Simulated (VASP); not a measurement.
Wanted: the native input for a VASP 6.6.1 run.

| Property | Result |
| --- | --- |
| Task | single point |
| Functional | PBEsol |
| Potentials or basis | VASP PAW PBE potentials, release 64 (Y_sv, Si) |
| Cutoff | 520 eV |
| k mesh | 12 × 12 × 10 |
| Occupations | fermi-dirac, width 0.05 eV |
| Spin | no spin polarisation |
| Dipole correction | no |
| Further INCAR settings | ALGO = Normal; EDIFF = 1e-06; NBANDS = 16 |

The structure of YSi2 lies in POSCAR:

```
YSi2
1.0
    3.8300011707      0.0000000000      0.0000000000
   -1.9150005853      3.3168783103      0.0000000000
    0.0000000000      0.0000000000      4.1814000000
Y Si
1 2
Direct
    0.0000000000      0.0000000000      0.0000000000
    0.3333333333      0.6666666667      0.5000000000
    0.6666666667      0.3333333333      0.5000000000
```

This cell differs from its parent crystal: zz strain of +1 %.

These files were run (other wordings do the same):

INCAR

```
SYSTEM = YSi2
PREC = Accurate
ENCUT = 520
EDIFF = 1E-6
ISMEAR = -1
SIGMA = 0.05
LREAL = .FALSE.
LASPH = .TRUE.
NELM = 60
ALGO = Normal
ISIF = 2
LWAVE = .FALSE.
LCHARG = .TRUE.
GGA = PS
LELF = .TRUE.
LVHAR = .TRUE.
NBANDS = 16
```

KPOINTS

```
regular mesh
0
G
  12 12 10
  0 0 0
```

Potentials or basis: VASP PAW PBE potentials, release 64 (Y_sv, Si).

Command:

```sh
$ cat potpaw_PBE.64/Y_sv/POTCAR potpaw_PBE.64/Si/POTCAR > POTCAR
$ mpirun -np 1 vasp_std > vasp.out
```

Results of the run:

| Item | Value |
| --- | --- |
| Pressure | 8.4 GPa |
| Band gap on the k mesh | zero (an odd number of electrons rules out a gap without spin polarisation) |

Caveat: the cell differs from its parent crystal (zz strain of +1 %); the cell stands under pressure; the PAW data sets were made with another functional, which shifts forces and pressure a little.

Wall time 70 s on 1 thread of Intel(R) Xeon(R) 6975P-C (Granite Rapids), on a shared host, peak memory 0.25 GiB.
